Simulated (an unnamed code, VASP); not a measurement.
# CoSi2: VASP beside the unnamed code, part 2 of 2

Aim: how closely do two programs agree when they are given the same cell, functional and k mesh? The cell is taken from a series of runs on this material, whose earlier steps may have relaxed, scaled, displaced or heated it; both programs get it as it stands.

VASP 6.6.1 and the unnamed code.

So far: Starting point; the unnamed code: zone-centre phonons, PBEsol.

### Step 3. VASP: zone-centre phonons, PBEsol

Level of this step: PBEsol, no spin polarisation; plane waves and PAW (Si, Co) (VASP).

The same cell, functional, mesh and smearing now go to VASP, with its own data sets.

Lines of VASP's logs that name or quote its potential files are left out.

INCAR

```
SYSTEM = CoSi2
PREC = Accurate
ENCUT = 600
EDIFF = 1E-08
NELM = 120
ISMEAR = 1
SIGMA = 0.2
LREAL = .FALSE.
ALGO = Normal
GGA = PS
NBANDS = 14
LASPH = .TRUE.
LORBIT = 11
LWAVE = .FALSE.
LCHARG = .FALSE.
ISIF = 2
IBRION = 8
GGA_COMPAT = .FALSE.
KPAR = 2
```

POSCAR

```
CoSi2
1.0
   -0.0911861343      2.6447771404      2.6447771404
    2.6447771404     -0.0911861343      2.6447771404
    2.6447771404      2.6447771404     -0.0911861343
Si Co
2 1
Direct
    0.2551314109      0.2551314109      0.2551314109
    0.7448685891      0.7448685891      0.7448685891
    0.0000000000      0.0000000000      0.0000000000
```

KPOINTS

```
Automatic mesh
0
Gamma
16 16 16
0 0 0
```

The projector-augmented-wave data sets are Si and Co (PBE family, release 64).

The run is started by

```bash
> mpirun -np 2 vasp_std
```

Numbers of over 12 decimals in the logs are rounded to 6 here.

What it wrote:

```text
[banner, memory and clock lines left out]
running    2 mpi-ranks, on    1 nodes
 distrk:  each k-point on    1 cores,    2 groups
 distr:  one band on    1 cores,    1 groups

 POSCAR found type information on POSCAR SiCo
 POSCAR found :  2 types and       3 ions
|                                                                             |
|               ----> ADVICE to this user running VASP <----                  |
|                                                                             |
|     You enforced a specific xc type in the INCAR file but a different       |
|     [... a line on the potential file left out ...]
|     I HOPE YOU KNOW WHAT YOU ARE DOING!                                     |
|                                                                             |

 LDA part: xc-table for (Slater+PW92), standard interpolation
 POSCAR, INCAR and KPOINTS ok, starting setup
 FFT: planning ... GRIDC
 FFT: planning ... GRID_SOFT
 FFT: planning ... GRID
 WAVECAR not read
 entering main loop
       N       E                     dE             d eps       ncg     rms          rms(c)
DAV:   1     0.685015900318E+02    0.68502E+02   -0.76154E+03 11708   0.130E+03
DAV:   2    -0.184657002117E+02   -0.86967E+02   -0.79198E+02 12252   0.238E+02
DAV:   3    -0.224726917283E+02   -0.40070E+01   -0.38891E+01 15316   0.572E+01
DAV:   4    -0.225540331574E+02   -0.81341E-01   -0.81215E-01 13626   0.763E+00
DAV:   5    -0.225565382985E+02   -0.25051E-02   -0.25048E-02 15940   0.143E+00    0.150E+01
DAV:   6    -0.267542936510E+02   -0.41978E+01   -0.34317E+01 13400   0.126E+02    0.192E+01
DAV:   7    -0.209335237517E+02    0.58208E+01   -0.14947E+01 14806   0.984E+01    0.333E+00
DAV:   8    -0.209543757633E+02   -0.20852E-01   -0.11553E+00 14834   0.847E+00    0.204E+00
DAV:   9    -0.209118045707E+02    0.42571E-01   -0.12237E-01 14386   0.686E+00    0.502E-01
DAV:  10    -0.209111814862E+02    0.62308E-03   -0.95827E-03 16374   0.170E+00    0.173E-01
DAV:  11    -0.209108096758E+02    0.37181E-03   -0.12645E-03 15764   0.707E-01    0.473E-02
DAV:  12    -0.209108286783E+02   -0.19003E-04   -0.95041E-05 16826   0.864E-02    0.212E-02
DAV:  13    -0.209108244304E+02    0.42480E-05   -0.70579E-06 18014   0.409E-02    0.798E-03
DAV:  14    -0.209108242943E+02    0.13612E-06   -0.16124E-06 18562   0.166E-02    0.280E-03
DAV:  15    -0.209108243587E+02   -0.64452E-07   -0.99326E-08 17980   0.491E-03    0.110E-03
DAV:  16    -0.209108244037E+02   -0.45014E-07   -0.13755E-08  8694   0.210E-03    0.359E-04
DAV:  17    -0.209108244138E+02   -0.10077E-07   -0.70497E-09  7698   0.621E-04    0.418E-05
DAV:  18    -0.209108244125E+02    0.13079E-08   -0.80312E-10  7218   0.386E-04
   1 F= -.20910824E+02 E0= -.20910798E+02  d E =-.801328E-04
 Linear response reoptimize wavefunctions to high precision
DAV:   1    -0.209108244123E+02    0.15507E-09   -0.11953E-10  8202   0.109E-04
DAV:   2    -0.209108244123E+02   -0.45475E-12   -0.31066E-11  7008   0.663E-05
 Linear response DOF=           2
 Linear response progress:
  Degree of freedom:   1/  2
       N       E                     dE             d eps       ncg     rms          rms(c)
RMM:   1    -0.204310367031E-01   -0.20431E-01    0.26855E-02 76943   0.128E+00
RMM:   2    -0.177798379077E-01    0.26512E-02   -0.98087E-04 43391   0.560E-01    0.968E-02
RMM:   3    -0.179772217789E-01   -0.19738E-03   -0.51125E-04 50964   0.173E-01    0.525E-02
RMM:   4    -0.181781914077E-01   -0.20097E-03   -0.12197E-04 41332   0.123E-01    0.441E-02
RMM:   5    -0.181754895052E-01    0.27019E-05   -0.36081E-05 40717   0.856E-02    0.763E-03
RMM:   6    -0.181622010878E-01    0.13288E-04   -0.58132E-06 52918   0.172E-02    0.449E-03
RMM:   7    -0.181420982983E-01    0.20103E-04   -0.12533E-06 51052   0.831E-03    0.137E-03
RMM:   8    -0.181520510133E-01   -0.99527E-05   -0.16381E-07 49196   0.376E-03    0.310E-04
RMM:   9    -0.181521506538E-01   -0.99640E-07   -0.36299E-08 57586   0.117E-03    0.131E-04
RMM:  10    -0.181515923413E-01    0.55831E-06    0.18824E-09 53229   0.383E-04    0.507E-05
RMM:  11    -0.181517514147E-01   -0.15907E-06    0.13570E-10 54886   0.147E-04    0.140E-05
RMM:  12    -0.181517472224E-01    0.41922E-08   -0.66982E-10 57532   0.472E-05    0.859E-06
 first order change of Fermi-energy   0.19541E+00
 force on displaced ion       1 direction 1 :  -7.752  -0.435  -0.435
 Linear response progress:
  Degree of freedom:   2/  2
       N       E                     dE             d eps       ncg     rms          rms(c)
RMM:   1    -0.175507084246E+00   -0.17551E+00   -0.13369E-01 50816   0.266E+00
RMM:   2    -0.172021998664E+00    0.34851E-02   -0.29681E-03 43821   0.718E-01    0.189E-01
RMM:   3    -0.171954733844E+00    0.67265E-04   -0.54373E-04 48139   0.173E-01    0.110E-01
RMM:   4    -0.172529626149E+00   -0.57489E-03   -0.34605E-04 51116   0.130E-01    0.981E-03
RMM:   5    -0.172509131788E+00    0.20494E-04   -0.15956E-05 51718   0.366E-02    0.755E-03
RMM:   6    -0.172505474580E+00    0.36572E-05   -0.19288E-06 45181   0.151E-02    0.411E-03
RMM:   7    -0.172481488089E+00    0.23986E-04   -0.75971E-07 52716   0.646E-03    0.113E-03
RMM:   8    -0.172473949258E+00    0.75388E-05   -0.47368E-08 52035   0.221E-03    0.447E-04
RMM:   9    -0.172468750476E+00    0.51988E-05   -0.50149E-09 47828   0.711E-04    0.114E-04
RMM:  10    -0.172468903650E+00   -0.15317E-06   -0.91919E-10 53558   0.259E-04    0.319E-05
RMM:  11    -0.172468689102E+00    0.21455E-06   -0.21105E-10 53684   0.933E-05    0.963E-06
RMM:  12    -0.172468729621E+00   -0.40519E-07   -0.21391E-10 59185   0.375E-05    0.429E-06
RMM:  13    -0.172468704949E+00    0.24672E-07   -0.21882E-10 50246   0.203E-05    0.152E-06
RMM:  14    -0.172468702775E+00    0.21739E-08   -0.56770E-10 55236   0.139E-05    0.262E-07
 first order change of Fermi-energy   0.56915E-03
 force on displaced ion       3 direction 1 : -10.729  -0.733  -0.733
 Linear response finished
```

Parts of OUTCAR (step 3):

```text
ion  position               nearest neighbor table
   1  0.255  0.255  0.255-   3 2.30   3 2.34   3 2.34   3 2.34   2 2.64   2 2.64   2 2.64   2 2.74
                             2 2.74   2 2.74
   2  0.745  0.745  0.745-   3 2.30   3 2.34   3 2.34   3 2.34   1 2.64   1 2.64   1 2.64   1 2.74
                             1 2.74   1 2.74
   3  0.000  0.000  0.000-   1 2.30   2 2.30   2 2.34   2 2.34   2 2.34   1 2.34   1 2.34   1 2.34

  LATTYP: Found a trigonal (rhomboedric) cell.
 ALAT       =     3.7413910723
 COS(alpha) =     0.4652456627

 Subroutine GETGRP returns: Found 12 space group operations
 (whereof 12 operations were pure point group operations)

The static configuration has the point symmetry D_3d.

 Found    417 irreducible k-points:

   k-points           NKPTS =    417   k-points in BZ     NKDIM =    417   number of bands    NBANDS=     14

   dimension x,y,z NGX =    30 NGY =   30 NGZ =   30
   dimension x,y,z NGXF=    60 NGYF=   60 NGZF=   60

   ENCUT  =  600.0 eV  44.10 Ry    6.64 a.u.   7.47  7.47  7.47*2*pi/ulx,y,z

   NELECT =      17.0000    total number of electrons

 k-points in reciprocal lattice and weights: Automatic mesh
   0.00000000  0.00000000  0.00000000       0.000
   0.06250000  0.00000000  0.00000000       0.001
   0.12500000  0.00000000  0.00000000       0.001
   0.18750000  0.00000000 -0.00000000       0.001
   0.25000000  0.00000000  0.00000000       0.001
   0.31250000  0.00000000  0.00000000       0.001
   0.37500000  0.00000000 -0.00000000       0.001
   0.43750000  0.00000000  0.00000000       0.001
   0.50000000  0.00000000  0.00000000       0.001
[...]
-0.43750000  0.50000000  0.43750000       0.001
   0.50000000  0.50000000  0.50000000       0.000

 average (electrostatic) potential at core
       1 -79.3969       2 -79.3969       3 -78.2178

  Total       -1.5878310     -1.5878310     -1.5878310      0.7960220      0.7960220      0.7960220
  in kB      -65.3773474    -65.3773474    -65.3773474     32.7754086     32.7754086     32.7754086
  external PRESSURE =     -65.3773474 kB  Pullay stress =       0.0000000 kB

  energy-cutoff  :      600.00
  volume of cell :       38.91
      direct lattice vectors                 reciprocal lattice vectors
    -0.091186134  2.644777140  2.644777140    -0.179545301  0.185956681  0.185956681
     2.644777140 -0.091186134  2.644777140     0.185956681 -0.179545301  0.185956681
     2.644777140  2.644777140 -0.091186134     0.185956681  0.185956681 -0.179545301

 POSITION                                       TOTAL-FORCE (eV/Angst)
 -----------------------------------------------------------------------------------
      1.32627      1.32627      1.32627         0.000870      0.000870      0.000870
      3.87210      3.87210      3.87210        -0.000870     -0.000870     -0.000870
      0.00000      0.00000      0.00000         0.000000     -0.000000     -0.000000
 -----------------------------------------------------------------------------------
    total drift:                                0.000000     -0.000000      0.000000

 Eigenvectors and eigenvalues of the dynamical matrix
 ----------------------------------------------------

   1 f  =   10.181459 THz    63.971993 2PiTHz  339.616911 cm-1    42.107111 meV
             X         Y         Z           dx          dy          dz
      1.326267  1.326267  1.326267     0.292169    0.292169    0.292169
      3.872101  3.872101  3.872101     0.292169    0.292169    0.292169
      0.000000  0.000000  0.000000    -0.403247   -0.403247   -0.403247

   2 f  =    9.847969 THz    61.876615 2PiTHz  328.492891 cm-1    40.727909 meV
             X         Y         Z           dx          dy          dz
      1.326267  1.326267  1.326267    -0.408248   -0.408248   -0.408248
      3.872101  3.872101  3.872101     0.408248    0.408248    0.408248
      0.000000  0.000000  0.000000    -0.000000    0.000000    0.000000

   3 f  =    9.215254 THz    57.901146 2PiTHz  307.387771 cm-1    38.111209 meV
             X         Y         Z           dx          dy          dz
      1.326267  1.326267  1.326267    -0.067673   -0.319045    0.386717
      3.872101  3.872101  3.872101    -0.067673   -0.319045    0.386717
      0.000000  0.000000  0.000000     0.093464    0.440637   -0.534102

   4 f  =    9.215254 THz    57.901146 2PiTHz  307.387771 cm-1    38.111209 meV
             X         Y         Z           dx          dy          dz
      1.326267  1.326267  1.326267     0.407472   -0.262342   -0.145129
      3.872101  3.872101  3.872101     0.407472   -0.262342   -0.145129
      0.000000  0.000000  0.000000    -0.562766    0.362325    0.200441

   5 f  =    9.158962 THz    57.547457 2PiTHz  305.510095 cm-1    37.878407 meV
             X         Y         Z           dx          dy          dz
      1.326267  1.326267  1.326267    -0.500000   -0.000000    0.500000
      3.872101  3.872101  3.872101     0.500000    0.000000   -0.500000
      0.000000  0.000000  0.000000     0.000000   -0.000000   -0.000000

   6 f  =    9.158962 THz    57.547457 2PiTHz  305.510095 cm-1    37.878407 meV
             X         Y         Z           dx          dy          dz
      1.326267  1.326267  1.326267     0.288675   -0.577350    0.288675
      3.872101  3.872101  3.872101    -0.288675    0.577350   -0.288675
      0.000000  0.000000  0.000000     0.000000   -0.000000    0.000000

   7 f/i=    0.001508 THz     0.009476 2PiTHz    0.050305 cm-1     0.006237 meV
             X         Y         Z           dx          dy          dz
      1.326267  1.326267  1.326267     0.036267    0.329794   -0.366061
      3.872101  3.872101  3.872101     0.036267    0.329794   -0.366061
      0.000000  0.000000  0.000000     0.052519    0.477577   -0.530095

   8 f/i=    0.001508 THz     0.009476 2PiTHz    0.050305 cm-1     0.006237 meV
             X         Y         Z           dx          dy          dz
      1.326267  1.326267  1.326267     0.401753   -0.232285   -0.169468
      3.872101  3.872101  3.872101     0.401753   -0.232285   -0.169468
      0.000000  0.000000  0.000000     0.581780   -0.336372   -0.245407

   9 f/i=    0.001772 THz     0.011133 2PiTHz    0.059104 cm-1     0.007328 meV
             X         Y         Z           dx          dy          dz
      1.326267  1.326267  1.326267     0.285138    0.285138    0.285138
      3.872101  3.872101  3.872101     0.285138    0.285138    0.285138
      0.000000  0.000000  0.000000     0.413189    0.413189    0.413189

 ELASTIC MODULI CONTR FROM IONIC RELAXATION (kBar)
 Direction    XX          YY          ZZ          XY          YZ          ZX
 --------------------------------------------------------------------------------
 XX         -28.0666     13.1927     13.1927    -57.5711     82.5161    -56.0189
 YY          13.1927    -28.0666     13.1927    -56.0189    -57.5711     82.5161
 ZZ          13.1927     13.1927    -28.0666     82.5161    -56.0189    -57.5711
 XY         -57.5711    -56.0189     82.5161   -505.0589    -34.6347    -34.6347
 YZ          82.5161    -57.5711    -56.0189    -34.6347   -505.0589    -34.6347
 ZX         -56.0189     82.5161    -57.5711    -34.6347    -34.6347   -505.0589
 --------------------------------------------------------------------------------
```

This run has no spin polarisation, so a moment on Co, if there is one, isn't seen. Its electron count is odd, so without a moment it is a metal by construction.

### Step 4. Differences

Known differences besides the potentials themselves: the data sets hold 25 valence electrons in the unnamed code (on its PAW soft_1 files) and 17 in VASP; the cutoff is 420 eV in the unnamed code and 600 eV in VASP; the unnamed code makes its cores anew for this functional, VASP keeps those of its PBE data sets. Total energies have different zeros and are not compared.

The two programs side by side:

```
                  quantity  unnamed  VASP  difference
optical mode 1 to 2 (cm⁻¹)   304.7  305.5     -0.27 %
optical mode 3 to 4 (cm⁻¹)   305.5  307.4     -0.61 %
     optical mode 5 (cm⁻¹)   328.2  328.5     -0.09 %
     optical mode 6 (cm⁻¹)   337.8  339.6     -0.53 %
```

Modes are paired by rising frequency, not by their patterns, so a pair may set unlike modes beside each other; they are those without the splitting of longitudinal modes.

### Step 5. Results

| Item | Value |
| --- | --- |
| r.m.s. difference of the optical zone-centre modes, each program's sorted by frequency (zone-centre phonons, PBEsol) | 1.4 cm⁻¹ |
| difference in optical mode 3 to 4 (zone-centre phonons, PBEsol) | -0.6 % |

In words: The r.m.s. difference of the optical zone-centre modes, each program's sorted by frequency is 1.4 cm⁻¹ (zone-centre phonons, PBEsol). The data sets hold unlike numbers of valence electrons (25 in the unnamed code and 17 in VASP), so part of the differences may come from the potentials. Among the rows given in per cent, the largest difference of the zone-centre phonons, PBEsol pair is in optical mode 3 to 4, -0.6 %. Such differences can come from data sets, numerical settings and the points named under the comparisons, not from the functional's error against experiment.

[Lines on the potential files, build, host, timing and source positions are cut from VASP's logs without a mark.]

[Logs are printed without paths, hosts, clocks, repeated set-up lines and the standing remarks that a program may print on its own settings, such as how far it seeks lower states.]

[Hosts, paths, dates, database ids (printed as entryN), source tags and the programs' standing remarks are cut or masked in the printed files.]

[VASP runs that did not converge can be left out without a line of their own.]
